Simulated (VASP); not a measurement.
# Y2ZnS4 (Fd-3m) in VASP: electric field gradients with r2SCAN

Aim: the electric field gradients of Y2ZnS4 with r2SCAN.

Program: VASP 6.6.1. These are calculated values, not measurements. Logs are shortened: lines on timing, memory, paths and dates and some standing lists are left out, and cuts for length are marked.

### 1 The cell of the first run

The structure is cubic, space group Fd-3m (No. 227). Conventional cell: a = 11.032 Å, b = 11.032 Å, c = 11.032 Å, α = 90.00°, β = 90.00°, γ = 90.00°. Within 3.6 Å of Y (site symmetry -3m) lie 6 S at 2.74 Å. Within 3.2 Å of Zn (site symmetry -43m) lie 4 S at 2.42 Å. S (site symmetry 3m) has 1 Zn at 2.42 Å and 3 Y at 2.74 Å within 3.2 Å.

### 2 Electric field gradients, r2SCAN

File POSCAR:

```
Y2ZnS4
1.0
    0.0000000000      5.5161570000      5.5161570000
    5.5161570000      0.0000000000      5.5161570000
    5.5161570000      5.5161570000      0.0000000000
Y Zn S
4 2 8
Direct
    0.1250000000      0.6250000000      0.6250000000
    0.6250000000      0.1250000000      0.6250000000
    0.6250000000      0.6250000000      0.1250000000
    0.6250000000      0.6250000000      0.6250000000
    0.2500000000      0.2500000000      0.2500000000
    0.0000000000      0.0000000000      0.0000000000
    0.8704630000      0.3765123333      0.3765123333
    0.3765123333      0.8704630000      0.3765123333
    0.3765123333      0.3765123333      0.8704630000
    0.3765123333      0.3765123333      0.3765123333
    0.3795370000      0.8734876667      0.8734876667
    0.8734876667      0.3795370000      0.8734876667
    0.8734876667      0.8734876667      0.3795370000
    0.8734876667      0.8734876667      0.8734876667
```

File INCAR.step1:

```
  ALGO = Normal
  EDIFF = 1E-4
  ENCUT = 520
  GGA = PE
  ISMEAR = -1
  LASPH = T
  LCHARG = F
  LREAL = F
  LWAVE = T
  NBANDS = 71
  NELM = 100
  PREC = Accurate
  SIGMA = 0.02
```

File INCAR.step2:

```
  ALGO = Normal
  EDIFF = 1E-8
  ENCUT = 520
  ISIF = 2
  ISMEAR = -1
  ISTART = 1
  LASPH = T
  LCHARG = F
  LEFG = T
  LMIXTAU = T
  LREAL = F
  LWAVE = F
  METAGGA = R2SCAN
  NBANDS = 71
  NELM = 100
  PREC = Accurate
  SIGMA = 0.02
```

File KPOINTS:

```
k-points
0
Gamma
  5 5 5
```

Potentials or basis: VASP PAW PBE potentials, release 64 (Y_sv, Zn, S).

The run is started by

```sh
cat potpaw_PBE.64/Y_sv/POTCAR potpaw_PBE.64/Zn/POTCAR potpaw_PBE.64/S/POTCAR > POTCAR
cp INCAR.step1 INCAR
mpirun -np 1 vasp_std > vasp.out
cp INCAR.step2 INCAR
mpirun -np 1 vasp_std > vasp.out
```

OUTCAR:

```text
EDIFF = 1E-8
   ENCUT = 520
   ISIF = 2
   ISMEAR = -1
   ISTART = 1
   LASPH = T
   LREAL = F
   METAGGA = R2SCAN
   NELM = 100
   PREC = Accurate

 ion  position               nearest neighbor table
   1  0.125  0.625  0.625-   8 2.74   9 2.74  12 2.74  13 2.74  10 2.74  14 2.74   4 3.90   3 3.90
                             2 3.90   2 3.90   3 3.90   4 3.90
   2  0.625  0.125  0.625-   7 2.74   9 2.74  11 2.74  13 2.74  10 2.74  14 2.74   4 3.90   3 3.90
                             1 3.90   3 3.90   4 3.90   1 3.90
   3  0.625  0.625  0.125-   7 2.74   8 2.74  11 2.74  12 2.74  10 2.74  14 2.74   4 3.90   1 3.90
                             2 3.90   4 3.90   2 3.90   1 3.90
   4  0.625  0.625  0.625-   7 2.74   8 2.74   9 2.74  11 2.74  12 2.74  13 2.74   1 3.90   2 3.90
                             3 3.90   3 3.90   2 3.90   1 3.90
   5  0.250  0.250  0.250-  10 2.42   8 2.42   9 2.42   7 2.42
   6  0.000  0.000  0.000-  14 2.42  12 2.42  13 2.42  11 2.42
   7  0.870  0.377  0.377-   5 2.42   3 2.74   2 2.74   4 2.74
   8  0.377  0.870  0.377-   5 2.42   3 2.74   1 2.74   4 2.74
   9  0.377  0.377  0.870-   5 2.42   2 2.74   1 2.74   4 2.74
  10  0.377  0.377  0.377-   5 2.42   2 2.74   3 2.74   1 2.74
  11  0.380  0.873  0.873-   6 2.42   3 2.74   2 2.74   4 2.74
  12  0.873  0.380  0.873-   6 2.42   3 2.74   1 2.74   4 2.74
  13  0.873  0.873  0.380-   6 2.42   2 2.74   1 2.74   4 2.74
  14  0.873  0.873  0.873-   6 2.42   2 2.74   3 2.74   1 2.74

  LATTYP: Found a face centered cubic cell.
 ALAT       =    11.0323140000

  Lattice vectors:

 A1 = (   0.0000000000,   5.5161570000,   5.5161570000)
 A2 = (   5.5161570000,   0.0000000000,   5.5161570000)
 A3 = (   5.5161570000,   5.5161570000,   0.0000000000)

Analysis of symmetry for initial positions (statically):
=====================================================================
 Subroutine PRICEL returns:
 Original cell was already a primitive cell.

 Routine SETGRP: Setting up the symmetry group for a
 face centered cubic supercell.

 Subroutine GETGRP returns: Found 48 space group operations
 (whereof 24 operations were pure point group operations)
 out of a pool of 48 trial point group operations.

The static configuration has the point symmetry T_d .
 The point group associated with its full space group is O_h .

Analysis of symmetry for dynamics (positions and initial velocities):
=====================================================================
 Subroutine PRICEL returns:
 Original cell was already a primitive cell.

 Routine SETGRP: Setting up the symmetry group for a
 face centered cubic supercell.
[... 924 lines left out ...]
      4.13712      4.13712      6.89520        -0.000000     -0.000000     -0.000000
      6.89520      6.89520      6.89520        -0.000000     -0.000000     -0.000000
      2.75808      2.75808      2.75808        -0.000000     -0.000000     -0.000000
      0.00000      0.00000      0.00000        -0.000000     -0.000000     -0.000000
      4.15380      6.87851      6.87851        -0.009553      0.009553      0.009553
      6.87851      4.15380      6.87851         0.009553     -0.009553      0.009553
      6.87851      6.87851      4.15380         0.009553      0.009553     -0.009553
      4.15380      4.15380      4.15380        -0.009553     -0.009553     -0.009553
      9.63659      6.91188      6.91188         0.009553     -0.009553     -0.009553
      6.91188      9.63659      6.91188        -0.009553      0.009553     -0.009553
      6.91188      6.91188      9.63659        -0.009553     -0.009553      0.009553
      9.63659      9.63659      9.63659         0.009553      0.009553      0.009553
 -----------------------------------------------------------------------------------
    total drift:                               -0.000000     -0.000000     -0.000000

  FREE ENERGIE OF THE ION-ELECTRON SYSTEM (eV)
  ---------------------------------------------------
  free  energy   TOTEN  =      -190.2742625827 eV

  energy  without entropy=     -190.2742625827  energy(sigma->0) =     -190.27426258

 Electric field gradients (V/A^2)
---------------------------------------------------------------------
 ion       V_xx      V_yy      V_zz      V_xy      V_xz      V_yz
---------------------------------------------------------------------
   1      -0.000     0.000     0.000    -8.449    -8.449     8.449
   2       0.000    -0.000     0.000    -8.449     8.449    -8.449
   3       0.000     0.000    -0.000     8.449    -8.449    -8.449
   4       0.000     0.000    -0.000     8.449     8.449     8.449
   5       0.000    -0.000    -0.000     0.007     0.007     0.007
   6       0.000    -0.000    -0.000     0.007     0.007     0.007
   7      -0.000     0.000     0.000   -33.537   -33.537    33.537
   8       0.000    -0.000     0.000   -33.537    33.537   -33.537
   9       0.000     0.000    -0.000    33.537   -33.537   -33.537
  10      -0.000     0.000     0.000    33.537    33.537    33.537
  11      -0.000     0.000     0.000   -33.537   -33.537    33.537
  12       0.000    -0.000     0.000   -33.537    33.537   -33.537
  13       0.000     0.000    -0.000    33.537   -33.537   -33.537
  14      -0.000     0.000     0.000    33.537    33.537    33.537
---------------------------------------------------------------------

 Electric field gradients after diagonalization (V/A^2)
 (convention: |V_zz| > |V_xx| > |V_yy|)
----------------------------------------------------------------------
 ion       V_xx      V_yy      V_zz     asymmetry (V_yy - V_xx)/ V_zz
----------------------------------------------------------------------
   1      -8.449    -8.449    16.898       0.000
   2      -8.449    -8.449    16.898       0.000
   3      -8.449    -8.449    16.898       0.000
   4      -8.449    -8.449    16.897       0.000
   5      -0.007    -0.007     0.013       0.000
   6      -0.007    -0.007     0.013       0.000
   7     -33.538   -33.537    67.074       0.000
   8     -33.538   -33.537    67.074       0.000
   9     -33.538   -33.537    67.074       0.000
  10     -33.537   -33.537    67.074       0.000
  11     -33.538   -33.537    67.074       0.000
  12     -33.538   -33.537    67.074       0.000
  13     -33.538   -33.537    67.074       0.000
  14     -33.537   -33.537    67.074       0.000
----------------------------------------------------------------------

           NMR quadrupolar parameters

 Cq : quadrupolar parameter    Cq=e*Q*V_zz/h
 eta: asymmetry parameters     (V_yy - V_xx)/ V_zz
 Q  : nuclear electric quadrupole moment in mb (millibarn)
----------------------------------------------------------------------
 ion       Cq(MHz)       eta       Q (mb)
----------------------------------------------------------------------
   1       0.041       0.000       1.000
   2       0.041       0.000       1.000
   3       0.041       0.000       1.000
   4       0.041       0.000       1.000
   5       0.000       0.000       1.000
   6       0.000       0.000       1.000
   7       0.162       0.000       1.000
   8       0.162       0.000       1.000
   9       0.162       0.000       1.000
  10       0.162       0.000       1.000
  11       0.162       0.000       1.000
  12       0.162       0.000       1.000
  13       0.162       0.000       1.000
  14       0.162       0.000       1.000
----------------------------------------------------------------------
```

OUTCAR.step1:

```text
EDIFF = 1E-4
   ENCUT = 520
   GGA = PE
   ISMEAR = -1
   LASPH = T
[... 987 lines left out ...]
      9.63659      6.91188      6.91188        -0.043553      0.043553      0.043553
      6.91188      9.63659      6.91188         0.043553     -0.043553      0.043553
      6.91188      6.91188      9.63659         0.043553      0.043553     -0.043553
      9.63659      9.63659      9.63659        -0.043553     -0.043553     -0.043553
 -----------------------------------------------------------------------------------
    total drift:                               -0.000000     -0.000000     -0.000000

  FREE ENERGIE OF THE ION-ELECTRON SYSTEM (eV)
  ---------------------------------------------------
  free  energy   TOTEN  =       -84.5509945177 eV

  energy  without entropy=      -84.5509945170  energy(sigma->0) =      -84.55099452
```

It took 24 min on 1 thread of Intel Xeon Platinum 8488C (Sapphire Rapids), shared host; peak memory 0.67 GiB.

Results:

| Item | Value |
| --- | --- |
| Free energy | -190.2743 eV |
| Pressure | -1.1 GPa |
| Largest force | 0.017 eV/Å |
| Band gap on the k mesh | 1.13 eV |
| Largest electric field gradient by atom | Y +16.9; Zn +0.0; S +67.1 V/Å² |

Forces on the atoms (eV/Å):
```
Y    0.000  0.000  0.000
Y    0.000  0.000  0.000
Y    0.000  0.000  0.000
Y    0.000  0.000  0.000
Zn   0.000  0.000  0.000
Zn   0.000  0.000  0.000
S   -0.010  0.010  0.010
S    0.010 -0.010  0.010
S    0.010  0.010 -0.010
S   -0.010 -0.010 -0.010
S    0.010 -0.010 -0.010
S   -0.010  0.010 -0.010
S   -0.010 -0.010  0.010
S    0.010  0.010  0.010
```

Electric field gradients, principal values (V/Å²):
```
atom    least   middle  greatest (by size)
 1 Y   -8.449   -8.449              16.898
 2 Y   -8.449   -8.449              16.898
 3 Y   -8.449   -8.449              16.898
 4 Y   -8.449   -8.449              16.897
5 Zn   -0.007   -0.007               0.013
6 Zn   -0.007   -0.007               0.013
 7 S  -33.537  -33.538              67.074
 8 S  -33.537  -33.538              67.074
 9 S  -33.537  -33.538              67.074
10 S  -33.537  -33.537              67.074
11 S  -33.537  -33.538              67.074
12 S  -33.537  -33.538              67.074
13 S  -33.537  -33.538              67.074
14 S  -33.537  -33.537              67.074
```

Caveat: without QUAD_EFG the Cq values of the log hold for a quadrupole moment of 1 mb, not for the nuclei; the PAW data sets were made with another functional, which shifts forces and pressure a little; an odd mesh through Γ misses points on the zone boundary, where band edges can lie.
